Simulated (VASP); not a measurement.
# SrMg (P-6m2) in VASP: further runs, part 2 of 3

VASP 6.6.1. Earlier steps stand in the parts before.

## Step 4: Single point, PBEsol

This run uses another cell than the first one, of 42.71 Å³/atom, 1.049 times its volume.

File INCAR:

```
PREC     = Accurate       # precision mode
ENCUT    = 520            # plane-wave cutoff, eV
EDIFF    = 1E-6           # SCF threshold, eV
ISMEAR   = -1             # smearing method
SIGMA    = 0.05           # smearing width, eV
LREAL    = False          # projectors in reciprocal space
LASPH    = True           # aspherical terms in the spheres
NELM     = 80             # most SCF steps
ALGO     = Normal         # electronic algorithm
ISIF     = 2              # what is computed and relaxed
LWAVE    = False          # write WAVECAR
LCHARG   = False          # write CHGCAR
GGA      = PS             # functional
NBANDS   = 13             # bands
```

File KPOINTS:

```
regular mesh
0
Gamma
  8 8 5
```

File POSCAR:

```
SrMg
1.0
    4.1505344130      0.0000000000      0.0000000000
   -2.0752672065      3.5944682345      0.0000000000
    0.0000000000      0.0000000000      5.7257597947
Sr Mg
1 1
Direct
    0.0000000000      0.0000000000      0.0000000000
    0.6666666667      0.3333333333      0.5000000000
```

Potentials or basis: VASP PAW PBE potentials, release 64 (Sr_sv, Mg).

Launch:

```console
$ cat potpaw_PBE.64/Sr_sv/POTCAR potpaw_PBE.64/Mg/POTCAR > POTCAR
$ mpirun -np 1 vasp_std > vasp.out
```

OUTCAR:

```text
PREC = Accurate
   ENCUT = 520
   EDIFF = 1E-6
   ISMEAR = -1
   LREAL = False
   LASPH = True
   NELM = 80
   ISIF = 2
   GGA = PS

 ion  position               nearest neighbor table
   1  0.000  0.000  0.000-   2 3.73   2 3.73   2 3.73   2 3.73   2 3.73   2 3.73
   2  0.667  0.333  0.500-   1 3.73   1 3.73   1 3.73   1 3.73   1 3.73   1 3.73

  LATTYP: Found a hexagonal cell.
 ALAT       =     4.1505344130
 C/A-ratio  =     1.3795235083

  Lattice vectors:

 A1 = (   4.1505344130,   0.0000000000,   0.0000000000)
 A2 = (  -2.0752672065,   3.5944682345,   0.0000000000)
 A3 = (   0.0000000000,   0.0000000000,   5.7257597947)

Analysis of symmetry for initial positions (statically):
=====================================================================
 Subroutine PRICEL returns:
 Original cell was already a primitive cell.

 Routine SETGRP: Setting up the symmetry group for a
 hexagonal supercell.

 Subroutine GETGRP returns: Found 12 space group operations
 (whereof 12 operations were pure point group operations)
 out of a pool of 24 trial point group operations.

The static configuration has the point symmetry D_3h.

Analysis of symmetry for dynamics (positions and initial velocities):
=====================================================================
 Subroutine PRICEL returns:
 Original cell was already a primitive cell.

 Routine SETGRP: Setting up the symmetry group for a
 hexagonal supercell.

 Subroutine GETGRP returns: Found 12 space group operations
 (whereof 12 operations were pure point group operations)
 out of a pool of 24 trial point group operations.

The dynamic configuration has the point symmetry D_3h.

 Subroutine INISYM returns: Found 12 space group operations
 (whereof 12 operations are pure point group operations),
 and found     1 'primitive' translations

----------------------------------------------------------------------------------------

                                     Primitive cell

  volume of cell :      85.4224

  direct lattice vectors                    reciprocal lattice vectors
     4.150534413  0.000000000  0.000000000     0.240932829  0.139102634  0.000000000
    -2.075267206  3.594468234  0.000000000     0.000000000  0.278205268  0.000000000
     0.000000000  0.000000000  5.725759795     0.000000000  0.000000000  0.174649310

  length of vectors
     4.150534413  4.150534407  5.725759795     0.278205268  0.278205268  0.174649310

  position of ions in fractional coordinates (direct lattice)
     0.000000000  0.000000000  0.000000000
     0.666666667  0.333333333  0.500000000

  ion indices of the primitive-cell ions
   primitive index   ion index
                 1           1
                 2           2

----------------------------------------------------------------------------------------

 KPOINTS: regular mesh

Automatic generation of k-mesh.
 Grid dimensions read from file:
 generate k-points for:    8    8    5

 Generating k-lattice:

  Cartesian coordinates                     Fractional coordinates (reciprocal lattice)
     0.030116604  0.017387829  0.000000000     0.125000000  0.000000000  0.000000000
     0.000000000  0.034775659  0.000000000     0.000000000  0.125000000  0.000000000
     0.000000000  0.000000000  0.034929862     0.000000000  0.000000000  0.200000000

  Length of vectors
     0.034775659  0.034775659  0.034929862

  Shift w.r.t. Gamma in fractional coordinates (k-lattice)
     0.000000000  0.000000000  0.000000000

 Subroutine IBZKPT returns following result:
 ===========================================

 Found     30 irreducible k-points:

 Following reciprocal coordinates:
            Coordinates               Weight
  0.000000  0.000000  0.000000      1.000000
  0.125000  0.000000  0.000000      6.000000
  0.250000  0.000000  0.000000      6.000000
  0.375000  0.000000  0.000000      6.000000
  0.500000  0.000000  0.000000      3.000000
  0.125000  0.125000  0.000000      6.000000
[... 16 lines left out ...]
  0.250000  0.000000  0.400000     12.000000
  0.375000  0.000000  0.400000     12.000000
 [... further k-points ...]
   k-points           NKPTS =     30   k-points in BZ     NKDIM =     30   number of bands    NBANDS=     13
   number of dos      NEDOS =    301   number of ions     NIONS =      2
   total plane-waves  NPLWV =  49152
   dimension x,y,z NGX =    32 NGY =   32 NGZ =   48
   dimension x,y,z NGXF=    64 NGYF=   64 NGZF=   96
   ions per type =               1   1
   NGX,Y,Z   is equivalent  to a cutoff of  12.82, 12.82, 13.94 a.u.
   NGXF,Y,Z  is equivalent  to a cutoff of  25.63, 25.63, 27.87 a.u.
 SYSTEM =  unknown system
   PREC   = accura    normal or accurate (medium, high low for compatibility)
   ISTART =      0    job   : 0-new  1-cont  2-samecut
   ICHARG =      2    charge: 1-file 2-atom 10-const
   ISPIN  =      1    spin polarized calculation?
   LNONCOLLINEAR =      F non collinear calculations
   LSORBIT =      F    spin-orbit coupling
   LASPH  =      T    aspherical Exc in radial PAW
   ENCUT  =  520.0 eV  38.22 Ry    6.18 a.u.   7.72  7.72 10.65*2*pi/ulx,y,z
   NELM   =     80;   NELMIN=  2; NELMDL= -5     # of ELM steps
   EDIFF  = 0.1E-05   stopping-criterion for ELM
   LREAL  =      F    real-space projection
   EDIFFG = 0.1E-04   stopping-criterion for IOM
   NSW    =      0    number of steps for IOM
   IBRION =     -1    ionic relax: 0-MD 1-quasi-New 2-CG
   NFREE  =      0    steps in history (QN), initial steepest desc. (CG)
   ISIF   =      2    stress and relaxation
   ISYM   =      2    0-nonsym 1-usesym 2-fastsym
   POTIM  = 0.5000    time-step for ionic-motion
   TEBEG  =    0.0;   TEEND  =   0.0 temperature during run
   PSTRESS=    0.0 pullay stress
   NELECT =      12.0000    total number of electrons
   NUPDOWN=      -1.0000    fix difference up-down
   EMIN   =  10.00;   EMAX   =-10.00  energy-range for DOS
   EFERMI =   0.00;   METHOD = LEGACY
   ISMEAR =    -1;   SIGMA  =   0.05  broadening in eV -4-tet -1-fermi 0-gaus
   EFERMI_NEDOS =   21; number of points for ismear=-14 and -15
   IALGO  =     38    algorithm
   IMIX   =      4    mixing-type and parameters
     AMIX     =   0.40;   BMIX     =  1.00
     AMIX_MAG =   1.60;   BMIX_MAG =  1.00
  volume/ion in A,a.u.               =      42.71       288.23
  Fermi-wavevector in a.u.,A,eV,Ry     =   0.851030  1.608213  9.854037  0.724251
  Thomas-Fermi vector in A             =   1.967099
   LORBIT       =      0    0 simple, 1 ext, 2 COOP (PROOUT), +10 PAW based schemes
   GGA     = PS    functional components
   LHFCALC =     F    Hartree Fock is set to
   AEXX    =    0.0000 exact exchange contribution
   IVDW    =     0    specifies the selected vdW correction
   LEPSILON=     F    determine dielectric tensor
   LRPA    =     F    only Hartree local field effects (RPA)
 non-spin polarized calculation
  energy-cutoff  :      520.00
  volume of cell :       85.42
 maximum number of plane-waves:      2332
 NGX is ok and might be reduce to    32
   NGX = 15   NGY = 15   NGZ = 21

 number of electron      12.0000000 magnetization

 Free energy of the ion-electron system (eV)
  ---------------------------------------------------
  ext. energy  EPLUGINS =         0.00000000
  ---------------------------------------------------
  free energy    TOTEN  =        -3.27909268 eV

  energy without entropy =       -3.26622653  energy(sigma->0) =       -3.27265961

 E-fermi :   1.3505     XC(G=0):  -7.5215

 val. band max:        1.3240992382   @ k =   0.2500   0.2500   0.2000
 cond. band min:       1.4282153132   @ k =   0.3750   0.2500   0.4000
 fundamental gap:      0.1041160750
 Fermi energy:         1.3505284235

 k-point     1 :       0.0000    0.0000    0.0000
  band No.  band energies     occupation
      1     -34.9723      2.00000
      2     -16.9956      2.00000
      3     -16.8829      2.00000
      4     -16.8828      2.00000
      5      -3.2033      2.00000
      6       0.8770      1.99985
      7       1.6795      0.00277
      8       3.8290      0.00000
      9       3.8290      0.00000
     10       5.4474      0.00000
     11       5.4474      0.00000
     12       6.7200      0.00000
     13       7.9727      0.00000
[... 353 lines left out ...]
 k-point    24 :       0.3750    0.0000    0.4000
  band No.  band energies     occupation
      1     -34.9604      2.00000
      2     -17.0577      2.00000
      3     -16.9736      2.00000
      4     -16.9241      2.00000
      5      -1.0356      2.00000
      6       0.3763      2.00000
      7       1.6314      0.00724
      8       2.2452      0.00000
      9       3.9663      0.00000
     10       4.0651      0.00000
     11       5.7529      0.00000
     12       5.8165      0.00000
     13       6.8023      0.00000

 [... further k-points ...]
[... 5 lines left out ...]
  --------------------------------------------------------------------------------------
  -------------------------------------------------------------------------------------
  Total       -0.7921688     -0.7921687     -0.9850029      0.0000000      0.0000000      0.0000000
  in kB      -14.8578680    -14.8578679    -18.4746525      0.0000000      0.0000000      0.0000000
  external PRESSURE =     -16.0634628 kB  Pullay stress =       0.0000000 kB

 VOLUME and BASIS-vectors are now :
 -----------------------------------------------------------------------------
  energy-cutoff  :      520.00
  volume of cell :       85.42
      direct lattice vectors                 reciprocal lattice vectors
     4.150534413  0.000000000  0.000000000     0.240932829  0.139102634  0.000000000
    -2.075267206  3.594468234  0.000000000     0.000000000  0.278205268  0.000000000
     0.000000000  0.000000000  5.725759795     0.000000000  0.000000000  0.174649310

 POSITION                                       TOTAL-FORCE (eV/Angst)
 -----------------------------------------------------------------------------------
      0.00000      0.00000      0.00000        -0.000000      0.000000      0.000000
      2.07527      1.19816      2.86288         0.000000     -0.000000      0.000000
 -----------------------------------------------------------------------------------
    total drift:                               -0.000000      0.000000     -0.000000

  FREE ENERGIE OF THE ION-ELECTRON SYSTEM (eV)
  ---------------------------------------------------
  free  energy   TOTEN  =        -3.2790926812 eV

  energy  without entropy=       -3.2662265313  energy(sigma->0) =       -3.27265961
```

Run time: 81 s. Hardware: 1 thread of AMD EPYC 7R13 (Zen 3), shared host; peak memory 0.19 GiB.

Results:

```
Free energy            : -3.2791 eV
Pressure               : -1.6 GPa
Band gap on the k mesh : zero (band 6 reaches 1.72 eV, above the bottom of band 7 at 1.20 eV)
```

Stress tensor (GPa, compression positive):
```
-1.49  0.00  0.00
 0.00 -1.49  0.00
 0.00  0.00 -1.85
```

Caveat: the PAW data sets were made with another functional, which shifts forces and pressure a little.

[end of part 2 of 3]
